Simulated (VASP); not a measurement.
# Sr3Mg (Pm-3m) in VASP: single point with PBEsol

Aim: the single point of Sr3Mg with PBEsol.

Program: VASP 6.6.1. These are calculated values, not measurements. Logs are shortened: lines on timing, memory, paths and dates and some standing lists are left out, and cuts for length are marked.

### Step 1. Starting point

It takes space group Pm-3m (No. 221, cubic). Conventional cell: a = 5.650 Å, b = 5.650 Å, c = 5.650 Å, α = 90.00°, β = 90.00°, γ = 90.00°. Sr (site symmetry 4/mmm) is surrounded by 8 Sr at 4.00 Å and 4 Mg at 4.00 Å. Around Mg (site symmetry m-3m) lie 12 Sr at 4.00 Å.

The cell comes from a database or a generator and needn't be the stable form of this composition.

### Step 2. Single point, PBEsol

INCAR reads:

```
PREC     = Accurate       # precision mode
ENCUT    = 520            # plane-wave cutoff, eV
EDIFF    = 1E-6           # SCF threshold, eV
ISMEAR   = 0              # smearing method
SIGMA    = 0.05           # smearing width, eV
LREAL    = False          # projectors in reciprocal space
LASPH    = True           # aspherical terms in the spheres
NELM     = 80             # most SCF steps
ALGO     = Normal         # electronic algorithm
ISIF     = 2              # what is computed and relaxed
LWAVE    = False          # write WAVECAR
LCHARG   = False          # write CHGCAR
GGA      = PS             # functional
NBANDS   = 24             # bands
```

KPOINTS reads:

```
Automatic mesh
0
Gamma
  4 4 4
```

POSCAR reads:

```
Sr3Mg
1.0
    5.6502200000      0.0000000000      0.0000000000
    0.0000000000      5.6502200000      0.0000000000
    0.0000000000      0.0000000000      5.6502200000
Sr Mg
3 1
Direct
    0.5000000000      0.5000000000      0.0000000000
    0.5000000000      0.0000000000      0.5000000000
    0.0000000000      0.5000000000      0.5000000000
    0.0000000000      0.0000000000      0.0000000000
```

Potentials or basis: VASP PAW PBE potentials, release 64 (Sr_sv, Mg).

On the command line:

```sh
$ cat potpaw_PBE.64/Sr_sv/POTCAR potpaw_PBE.64/Mg/POTCAR > POTCAR
$ mpirun -np 1 vasp_std > vasp.out
```

OUTCAR:

```text
PREC = Accurate
   ENCUT = 520
   EDIFF = 1E-6
   ISMEAR = 0
   LREAL = False
   LASPH = True
   NELM = 80
   ISIF = 2
   GGA = PS

 ion  position               nearest neighbor table
   1  0.500  0.500  0.000-   2 4.00   3 4.00   4 4.00   2 4.00   3 4.00   2 4.00   4 4.00   2 4.00
                             3 4.00   4 4.00   3 4.00   4 4.00
   2  0.500  0.000  0.500-   1 4.00   3 4.00   4 4.00   1 4.00   4 4.00   1 4.00   3 4.00   1 4.00
                             3 4.00   4 4.00   4 4.00   3 4.00
   3  0.000  0.500  0.500-   1 4.00   2 4.00   4 4.00   1 4.00   4 4.00   2 4.00   4 4.00   4 4.00
                             1 4.00   2 4.00   1 4.00   2 4.00
   4  0.000  0.000  0.000-   1 4.00   2 4.00   3 4.00   2 4.00   3 4.00   1 4.00   3 4.00   3 4.00
                             1 4.00   2 4.00   2 4.00   1 4.00

  LATTYP: Found a simple cubic cell.
 ALAT       =     5.6502200000

  Lattice vectors:

 A1 = (   5.6502200000,   0.0000000000,   0.0000000000)
 A2 = (   0.0000000000,   5.6502200000,   0.0000000000)
 A3 = (   0.0000000000,   0.0000000000,   5.6502200000)

Analysis of symmetry for initial positions (statically):
=====================================================================
 Subroutine PRICEL returns:
 Original cell was already a primitive cell.

 Routine SETGRP: Setting up the symmetry group for a
 simple cubic supercell.

 Subroutine GETGRP returns: Found 48 space group operations
 (whereof 48 operations were pure point group operations)
 out of a pool of 48 trial point group operations.

The static configuration has the point symmetry O_h .

Analysis of symmetry for dynamics (positions and initial velocities):
=====================================================================
 Subroutine PRICEL returns:
 Original cell was already a primitive cell.

 Routine SETGRP: Setting up the symmetry group for a
 simple cubic supercell.

 Subroutine GETGRP returns: Found 48 space group operations
 (whereof 48 operations were pure point group operations)
 out of a pool of 48 trial point group operations.

The dynamic configuration has the point symmetry O_h .

 Subroutine INISYM returns: Found 48 space group operations
 (whereof 48 operations are pure point group operations),
 and found     1 'primitive' translations

----------------------------------------------------------------------------------------

                                     Primitive cell

  volume of cell :     180.3832

  direct lattice vectors                    reciprocal lattice vectors
     5.650220000  0.000000000  0.000000000     0.176984259  0.000000000  0.000000000
     0.000000000  5.650220000  0.000000000     0.000000000  0.176984259  0.000000000
     0.000000000  0.000000000  5.650220000     0.000000000  0.000000000  0.176984259

  length of vectors
     5.650220000  5.650220000  5.650220000     0.176984259  0.176984259  0.176984259

  position of ions in fractional coordinates (direct lattice)
     0.500000000  0.500000000  0.000000000
     0.500000000  0.000000000  0.500000000
     0.000000000  0.500000000  0.500000000
     0.000000000  0.000000000  0.000000000

  ion indices of the primitive-cell ions
   primitive index   ion index
                 1           1
                 2           2
                 3           3
                 4           4

----------------------------------------------------------------------------------------

 KPOINTS: Automatic mesh

Automatic generation of k-mesh.
 Grid dimensions read from file:
 generate k-points for:    4    4    4

 Generating k-lattice:

  Cartesian coordinates                     Fractional coordinates (reciprocal lattice)
     0.044246065  0.000000000  0.000000000     0.250000000  0.000000000  0.000000000
     0.000000000  0.044246065  0.000000000     0.000000000  0.250000000  0.000000000
     0.000000000  0.000000000  0.044246065     0.000000000  0.000000000  0.250000000

  Length of vectors
     0.044246065  0.044246065  0.044246065

  Shift w.r.t. Gamma in fractional coordinates (k-lattice)
     0.000000000  0.000000000  0.000000000

 Subroutine IBZKPT returns following result:
 ===========================================

 Found     10 irreducible k-points:

 Following reciprocal coordinates:
            Coordinates               Weight
  0.000000  0.000000  0.000000      1.000000
  0.250000  0.000000  0.000000      6.000000
  0.500000  0.000000  0.000000      3.000000
  0.250000  0.250000  0.000000     12.000000
  0.500000  0.250000  0.000000     12.000000
  0.500000  0.500000  0.000000      3.000000
  0.250000  0.250000  0.250000      8.000000
  0.500000  0.250000  0.250000     12.000000
  0.500000  0.500000  0.250000      6.000000
  0.500000  0.500000  0.500000      1.000000
   k-points           NKPTS =     10   k-points in BZ     NKDIM =     10   number of bands    NBANDS=     24
   number of dos      NEDOS =    301   number of ions     NIONS =      4
   total plane-waves  NPLWV =  74088
   dimension x,y,z NGX =    42 NGY =   42 NGZ =   42
   dimension x,y,z NGXF=    84 NGYF=   84 NGZF=   84
   ions per type =               3   1
   NGX,Y,Z   is equivalent  to a cutoff of  12.36, 12.36, 12.36 a.u.
   NGXF,Y,Z  is equivalent  to a cutoff of  24.72, 24.72, 24.72 a.u.
 SYSTEM =  unknown system
   PREC   = accura    normal or accurate (medium, high low for compatibility)
   ISTART =      0    job   : 0-new  1-cont  2-samecut
   ICHARG =      2    charge: 1-file 2-atom 10-const
   ISPIN  =      1    spin polarized calculation?
   LNONCOLLINEAR =      F non collinear calculations
   LSORBIT =      F    spin-orbit coupling
   LASPH  =      T    aspherical Exc in radial PAW
   ENCUT  =  520.0 eV  38.22 Ry    6.18 a.u.  10.51 10.51 10.51*2*pi/ulx,y,z
   NELM   =     80;   NELMIN=  2; NELMDL= -5     # of ELM steps
   EDIFF  = 0.1E-05   stopping-criterion for ELM
   LREAL  =      F    real-space projection
   EDIFFG = 0.1E-04   stopping-criterion for IOM
   NSW    =      0    number of steps for IOM
   IBRION =     -1    ionic relax: 0-MD 1-quasi-New 2-CG
   NFREE  =      0    steps in history (QN), initial steepest desc. (CG)
   ISIF   =      2    stress and relaxation
   ISYM   =      2    0-nonsym 1-usesym 2-fastsym
   POTIM  = 0.5000    time-step for ionic-motion
   TEBEG  =    0.0;   TEEND  =   0.0 temperature during run
   PSTRESS=    0.0 pullay stress
   NELECT =      32.0000    total number of electrons
   NUPDOWN=      -1.0000    fix difference up-down
   EMIN   =  10.00;   EMAX   =-10.00  energy-range for DOS
   EFERMI =   0.00;   METHOD = LEGACY
   ISMEAR =     0;   SIGMA  =   0.05  broadening in eV -4-tet -1-fermi 0-gaus
   EFERMI_NEDOS =   21; number of points for ismear=-14 and -15
   IALGO  =     38    algorithm
   IMIX   =      4    mixing-type and parameters
     AMIX     =   0.40;   BMIX     =  1.00
     AMIX_MAG =   1.60;   BMIX_MAG =  1.00
  volume/ion in A,a.u.               =      45.10       304.32
  Fermi-wavevector in a.u.,A,eV,Ry     =   0.919869  1.738301 11.512700  0.846160
  Thomas-Fermi vector in A             =   2.045111
   LORBIT       =      0    0 simple, 1 ext, 2 COOP (PROOUT), +10 PAW based schemes
   GGA     = PS    functional components
   LHFCALC =     F    Hartree Fock is set to
   AEXX    =    0.0000 exact exchange contribution
   IVDW    =     0    specifies the selected vdW correction
   LEPSILON=     F    determine dielectric tensor
   LRPA    =     F    only Hartree local field effects (RPA)
 non-spin polarized calculation
 Gauss-broadening in eV      SIGMA  =   0.05
  energy-cutoff  :      520.00
  volume of cell :      180.38
 maximum number of plane-waves:      4945
   NGX = 21   NGY = 21   NGZ = 21

 number of electron      31.9999999 magnetization

 Free energy of the ion-electron system (eV)
  ---------------------------------------------------
  ext. energy  EPLUGINS =         0.00000000
  ---------------------------------------------------
  free energy    TOTEN  =        -7.09790150 eV

  energy without entropy =       -7.08544823  energy(sigma->0) =       -7.09167486

 E-fermi :   1.6512     XC(G=0):  -7.7264

 val. band max:        1.6463945418   @ k =   0.5000   0.2500   0.2500
 cond. band min:       1.6877721504   @ k =   0.5000   0.5000   0.2500
 fundamental gap:      0.0413776086
 Fermi energy:         1.6512198322

 k-point     1 :       0.0000    0.0000    0.0000
  band No.  band energies     occupation
      1     -34.6940      2.00000
      2     -34.6596      2.00000
      3     -34.6596      2.00000
      4     -16.8251      2.00000
      5     -16.8251      2.00000
      6     -16.8251      2.00000
[... 16 lines left out ...]
     23       5.0292      0.00000
     24       5.0292      0.00000

 k-point     2 :       0.2500    0.0000    0.0000
  band No.  band energies     occupation
      1     -34.6896      2.00000
      2     -34.6640      2.00000
      3     -34.6596      2.00000
      4     -16.8048      2.00000
      5     -16.8048      2.00000
      6     -16.7917      2.00000
[... 16 lines left out ...]
     23       4.5697      0.00000
     24       4.5923      0.00000

 k-point     3 :       0.5000    0.0000    0.0000
  band No.  band energies     occupation
      1     -34.6825      2.00000
      2     -34.6711      2.00000
      3     -34.6596      2.00000
      4     -16.7776      2.00000
      5     -16.7776      2.00000
      6     -16.7134      2.00000
[... 16 lines left out ...]
     23       4.0227      0.00000
     24       4.0796      0.00000
[... 136 lines left out ...]
 k-point     9 :       0.5000    0.5000    0.2500
  band No.  band energies     occupation
      1     -34.6710      2.00000
      2     -34.6710      2.00000
      3     -34.6710      2.00000
      4     -16.8757      2.00000
      5     -16.7988      2.00000
      6     -16.7657      2.00000
[... 16 lines left out ...]
     23       4.3458      0.00000
     24       4.3505      0.00000

 k-point    10 :       0.5000    0.5000    0.5000
  band No.  band energies     occupation
      1     -34.6709      2.00000
      2     -34.6709      2.00000
      3     -34.6709      2.00000
      4     -16.9173      2.00000
      5     -16.7984      2.00000
      6     -16.7984      2.00000
[... 16 lines left out ...]
     23       4.0727      0.00000
     24       4.6821      0.00000

------------------------ aborting loop because EDIFF is reached ----------------------------------------

  FORCE on cell =-STRESS in cart. coord.  units (eV):
  Direction    XX          YY          ZZ          XY          YZ          ZX
  --------------------------------------------------------------------------------------
  -------------------------------------------------------------------------------------
  Total       -0.7791556     -0.7791556     -0.7791556      0.0000000      0.0000000      0.0000000
  in kB       -6.9205197     -6.9205197     -6.9205197      0.0000000      0.0000000      0.0000000
  external PRESSURE =      -6.9205197 kB  Pullay stress =       0.0000000 kB

 VOLUME and BASIS-vectors are now :
 -----------------------------------------------------------------------------
  energy-cutoff  :      520.00
  volume of cell :      180.38
      direct lattice vectors                 reciprocal lattice vectors
     5.650220000  0.000000000  0.000000000     0.176984259  0.000000000  0.000000000
     0.000000000  5.650220000  0.000000000     0.000000000  0.176984259  0.000000000
     0.000000000  0.000000000  5.650220000     0.000000000  0.000000000  0.176984259

 POSITION                                       TOTAL-FORCE (eV/Angst)
 -----------------------------------------------------------------------------------
      2.82511      2.82511      0.00000         0.000000      0.000000      0.000000
      2.82511      0.00000      2.82511         0.000000      0.000000      0.000000
      0.00000      2.82511      2.82511         0.000000      0.000000      0.000000
      0.00000      0.00000      0.00000         0.000000      0.000000      0.000000
 -----------------------------------------------------------------------------------
    total drift:                                0.000000     -0.000000     -0.000000

  FREE ENERGIE OF THE ION-ELECTRON SYSTEM (eV)
  ---------------------------------------------------
  free  energy   TOTEN  =        -7.0979015015 eV

  energy  without entropy=       -7.0854482261  energy(sigma->0) =       -7.09167486
```

Wall time 35 s (1 thread of Intel Xeon Platinum 8375C at 2.90GHz (Ice Lake), shared host); peak memory 0.26 GiB.

Results:

```
Free energy            : -7.0979 eV
Pressure               : -0.7 GPa
Band gap on the k mesh : none (metal or under the smearing width)
```

Caveat: the PAW data sets were made with another functional, which shifts forces and pressure a little.
